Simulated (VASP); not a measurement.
# BePd (P4/mmm) in VASP: notebook, part 2 of 2

VASP 6.6.1.

## Step 4: Single point, r2SCAN (strain -0.015 along x and y, +0.000 along z)

POSCAR reads:

```
BePd
1.0
    2.7708050000      0.0000000000      0.0000000000
    0.0000000000      2.7708050000      0.0000000000
    0.0000000000      0.0000000000      2.8130000000
Be Pd
1 1
Direct
    0.0000000000      0.0000000000      0.0000000000
    0.5000000000      0.5000000000      0.5000000000
```

INCAR.step1 reads:

```
SYSTEM = BePd
PREC = Accurate
ENCUT = 520
ISMEAR = 0
SIGMA = 0.15
LREAL = .False.
LASPH = .True.
NELM = 100
NBANDS = 13
GGA = PE
ALGO = Normal
EDIFF = 1E-4
LWAVE = .True.
LCHARG = .False.
```

INCAR.step2 reads:

```
SYSTEM = BePd
PREC = Accurate
ENCUT = 520
EDIFF = 1E-6
ISMEAR = 0
SIGMA = 0.15
LREAL = .False.
LASPH = .True.
NELM = 100
ALGO = Normal
ISIF = 2
LWAVE = .False.
LCHARG = .False.
METAGGA = R2SCAN
LMIXTAU = .True.
NBANDS = 13
ISTART = 1
```

KPOINTS reads:

```
regular mesh
0
Gamma
  16 16 16
  0 0 0
```

Potentials or basis: VASP PAW PBE potentials, release 64 (Be, Pd).

Command:

```bash
$ cat potpaw_PBE.64/Be/POTCAR potpaw_PBE.64/Pd/POTCAR > POTCAR
$ cp INCAR.step1 INCAR
$ mpirun -np 1 vasp_std > vasp.out
$ cp INCAR.step2 INCAR
$ mpirun -np 1 vasp_std > vasp.out
```

OUTCAR:

```text
SYSTEM = BePd
   PREC = Accurate
   ENCUT = 520
   EDIFF = 1E-6
   ISMEAR = 0
   LREAL = .False.
   LASPH = .True.
   NELM = 100
   ISIF = 2
   METAGGA = R2SCAN
   ISTART = 1

 ion  position               nearest neighbor table
   1  0.000  0.000  0.000-   2 2.41   2 2.41   2 2.41   2 2.41   2 2.41   2 2.41   2 2.41   2 2.41

   2  0.500  0.500  0.500-   1 2.41   1 2.41   1 2.41   1 2.41   1 2.41   1 2.41   1 2.41   1 2.41

  LATTYP: Found a simple tetragonal cell.
 ALAT       =     2.7708050000
 C/A-ratio  =     1.0152284264

  Lattice vectors:

 A1 = (   2.7708050000,   0.0000000000,   0.0000000000)
 A2 = (   0.0000000000,   2.7708050000,   0.0000000000)
 A3 = (   0.0000000000,   0.0000000000,   2.8130000000)

Analysis of symmetry for initial positions (statically):
=====================================================================
 Subroutine PRICEL returns:
 Original cell was already a primitive cell.

 Routine SETGRP: Setting up the symmetry group for a
 simple tetragonal supercell.

 Subroutine GETGRP returns: Found 16 space group operations
 (whereof 16 operations were pure point group operations)
 out of a pool of 16 trial point group operations.

The static configuration has the point symmetry D_4h.
[... 168 lines left out ...]

 k-point     1 :       0.0000    0.0000    0.0000
  band No.  band energies     occupation
      1      -0.2060      2.00000
      2       4.1915      2.00000
      3       4.2370      2.00000
      4       7.7222      2.00000
      5       7.7222      2.00000
      6       7.7900      2.00000
      7      15.8916      0.00000
      8      16.3834      0.00000
      9      16.3834      0.00000
     10      25.1933      0.00000
     11      25.3728      0.00000
     12      28.8123      0.00000
     13      31.2005      0.00000
[... 354 lines left out ...]
  band No.  band energies     occupation
      1       3.0887      2.00000
      2       4.4858      2.00000
      3       5.0046      2.00000
      4       6.0347      2.00000
      5       6.7739      2.00000
      6       7.6673      2.00000
      7      10.3625      0.57748
      8      19.7361      0.00000
      9      21.2011      0.00000
     10      23.2487      0.00000
     11      24.2627      0.00000
     12      26.3950      0.00000
     13      27.9730      0.00000

 [... further k-points ...]
[... 5 lines left out ...]
  --------------------------------------------------------------------------------------
  -------------------------------------------------------------------------------------
  Total        0.8978500      0.8978500      0.8591768      0.0000000      0.0000000      0.0000000
  in kB       66.6089697     66.6089697     63.7399095      0.0000000      0.0000000      0.0000000
  external PRESSURE =      65.6526163 kB  Pullay stress =       0.0000000 kB

 VOLUME and BASIS-vectors are now :
 -----------------------------------------------------------------------------
  energy-cutoff  :      520.00
  volume of cell :       21.60
      direct lattice vectors                 reciprocal lattice vectors
     2.770805000  0.000000000  0.000000000     0.360905946  0.000000000  0.000000000
     0.000000000  2.770805000  0.000000000     0.000000000  0.360905946  0.000000000
     0.000000000  0.000000000  2.813000000     0.000000000  0.000000000  0.355492357

 POSITION                                       TOTAL-FORCE (eV/Angst)
 -----------------------------------------------------------------------------------
      0.00000      0.00000      0.00000         0.000000      0.000000      0.000000
      1.38540      1.38540      1.40650         0.000000      0.000000      0.000000
 -----------------------------------------------------------------------------------
    total drift:                                0.000000     -0.000000     -0.000000

  FREE ENERGIE OF THE ION-ELECTRON SYSTEM (eV)
  ---------------------------------------------------
  free  energy   TOTEN  =       -28.4491048387 eV

  energy  without entropy=      -28.4406378734  energy(sigma->0) =      -28.44487136
```

OSZICAR.step1:

```text
N       E                     dE             d eps       ncg     rms          rms(c)
DAV:   1     0.479062514947E+02    0.47906E+02   -0.63659E+03 10642   0.881E+02
DAV:   2    -0.100697150640E+02   -0.57976E+02   -0.54117E+02 12525   0.187E+02
DAV:   3    -0.110801488211E+02   -0.10104E+01   -0.10087E+01 12975   0.251E+01
DAV:   4    -0.110864574510E+02   -0.63086E-02   -0.63081E-02 12756   0.227E+00
DAV:   5    -0.110865826271E+02   -0.12518E-03   -0.12518E-03 13093   0.308E-01    0.106E+01
DAV:   6    -0.102327041193E+02    0.85388E+00   -0.72857E+00 11975   0.201E+01    0.336E+00
DAV:   7    -0.101362482705E+02    0.96456E-01   -0.49016E-01 11565   0.578E+00    0.196E+00
DAV:   8    -0.101194162990E+02    0.16832E-01   -0.47574E-03 12855   0.490E-01    0.473E-01
DAV:   9    -0.101182964035E+02    0.11199E-02   -0.10071E-03 13330   0.189E-01    0.368E-02
DAV:  10    -0.101183036479E+02   -0.72444E-05   -0.17545E-05  6905   0.389E-02
   1 F= -.10118304E+02 E0= -.10113838E+02  d E =-.893176E-02
```

Run time: 1.7 min. Hardware: 1 thread of Intel Xeon 6975P-C (Granite Rapids), shared host; peak memory 0.24 GiB.

What came out:

- Free energy: -28.4491 eV
- Pressure: 6.6 GPa
- Band gap on the k mesh: zero (bands 6 and 7 overlap by 6.69 eV)

Caveat: the cell differs from its parent crystal (strain -0.015 along x and y, +0.000 along z); the cell stands under pressure; the PAW data sets were made with another functional, which shifts forces and pressure a little.

## Step 5: Single point, r2SCAN (strain +0.000 along x and y, -0.015 along z)

POSCAR reads:

```
BePd
1.0
    2.8130000000      0.0000000000      0.0000000000
    0.0000000000      2.8130000000      0.0000000000
    0.0000000000      0.0000000000      2.7708050000
Be Pd
1 1
Direct
    0.0000000000      0.0000000000      0.0000000000
    0.5000000000      0.5000000000      0.5000000000
```

INCAR.step1 reads:

```
PREC = Accurate
ENCUT = 520
ISMEAR = 0
SIGMA = 0.15
LREAL = F
LASPH = T
NELM = 100
NBANDS = 13
GGA = PE
ALGO = Normal
EDIFF = 1E-4
LWAVE = T
LCHARG = F
```

INCAR.step2 reads:

```
PREC = Accurate
ENCUT = 520
EDIFF = 1E-6
ISMEAR = 0
SIGMA = 0.15
LREAL = F
LASPH = T
NELM = 100
ALGO = Normal
ISIF = 2
LWAVE = F
LCHARG = T
METAGGA = R2SCAN
LMIXTAU = T
LELF = T
LVHAR = T
NBANDS = 13
ISTART = 1
```

KPOINTS reads:

```
Automatic mesh
0
Gamma
  16 16 16
```

Command:

```bash
$ cat potpaw_PBE.64/Be/POTCAR potpaw_PBE.64/Pd/POTCAR > POTCAR
$ cp INCAR.step1 INCAR
$ mpirun -np 1 vasp_std > vasp.out
$ cp INCAR.step2 INCAR
$ mpirun -np 1 vasp_std > vasp.out
```

Run time: 1.7 min. Hardware: 1 thread of Intel Xeon 6975P-C (Granite Rapids), shared host; peak memory 0.24 GiB.

Results (log left out):

| Quantity | Value |
| --- | --- |
| Free energy | -28.4590 eV |
| Pressure | 3.4 GPa |
| Band gap on the k mesh | zero (bands 6 and 7 overlap by 6.64 eV) |

Stress tensor (GPa, compression positive):
```
3.06 0.00 0.00
0.00 3.06 0.00
0.00 0.00 4.08
```

Levels at points of the mesh, in eV from the Fermi level:
| k point | band 2 | band 3 | band 4 | band 5 | band 6 | band 7 | band 8 | band 9 | band 10 | band 11 |
| --- | --- | --- | --- | --- | --- | --- | --- | --- | --- | --- |
| (0.00, 0.00, 0.00) | -5.99 | -5.94 | -2.57 | -2.49 | -2.49 | 5.74 | 5.74 | 6.23 | 14.79 | 14.94 |
| (0.50, 0.00, 0.00) | -5.45 | -5.17 | -4.20 | -4.05 | -2.35 | -0.09 | 11.06 | 11.33 | 11.87 | 15.33 |
| (0.50, 0.50, 0.00) | -5.26 | -3.53 | -3.53 | -2.08 | -2.08 | -1.44 | 5.75 | 6.32 | 9.91 | 17.13 |
| (0.00, 0.00, 0.50) | -5.37 | -5.00 | -4.23 | -4.23 | -2.40 | 0.16 | 11.13 | 11.13 | 11.79 | 15.43 |
| (0.50, 0.00, 0.50) | -5.13 | -3.68 | -3.61 | -2.02 | -1.94 | -1.36 | 5.98 | 6.48 | 9.58 | 16.80 |
| (0.50, 0.50, 0.50) | -6.90 | -6.84 | -1.35 | -1.26 | 5.20 | 5.95 | 5.95 | 5.98 | 7.04 | 7.23 |

Caveat: the cell differs from its parent crystal (strain +0.000 along x and y, -0.015 along z); the cell stands under pressure; the PAW data sets were made with another functional, which shifts forces and pressure a little.

## Step 6: Overview

```csv
cell,gap on the mesh (eV),pressure (GPa)
"a = 2.729, b = 2.729, c = 2.897 Å, 2 atoms",none,7.3
"a = 2.813, b = 2.813, c = 2.729 Å, 2 atoms",none,6.8
"a = 2.771, b = 2.771, c = 2.813 Å, 2 atoms",none,6.6
"a = 2.813, b = 2.813, c = 2.771 Å, 2 atoms",none,3.4
```

Alike in all rows: task single point; level r2SCAN; potentials or basis VASP PAW PBE potentials, release 64 (Be, Pd); no spin polarisation; k mesh 16 × 16 × 16; cutoff (eV) 520; smearing gaussian 0.15 eV.

Caveats: the cell stands under pressure; the PAW data sets were made with another functional, which shifts forces and pressure a little.

Absolute energies hang on the potentials; compare differences alone.
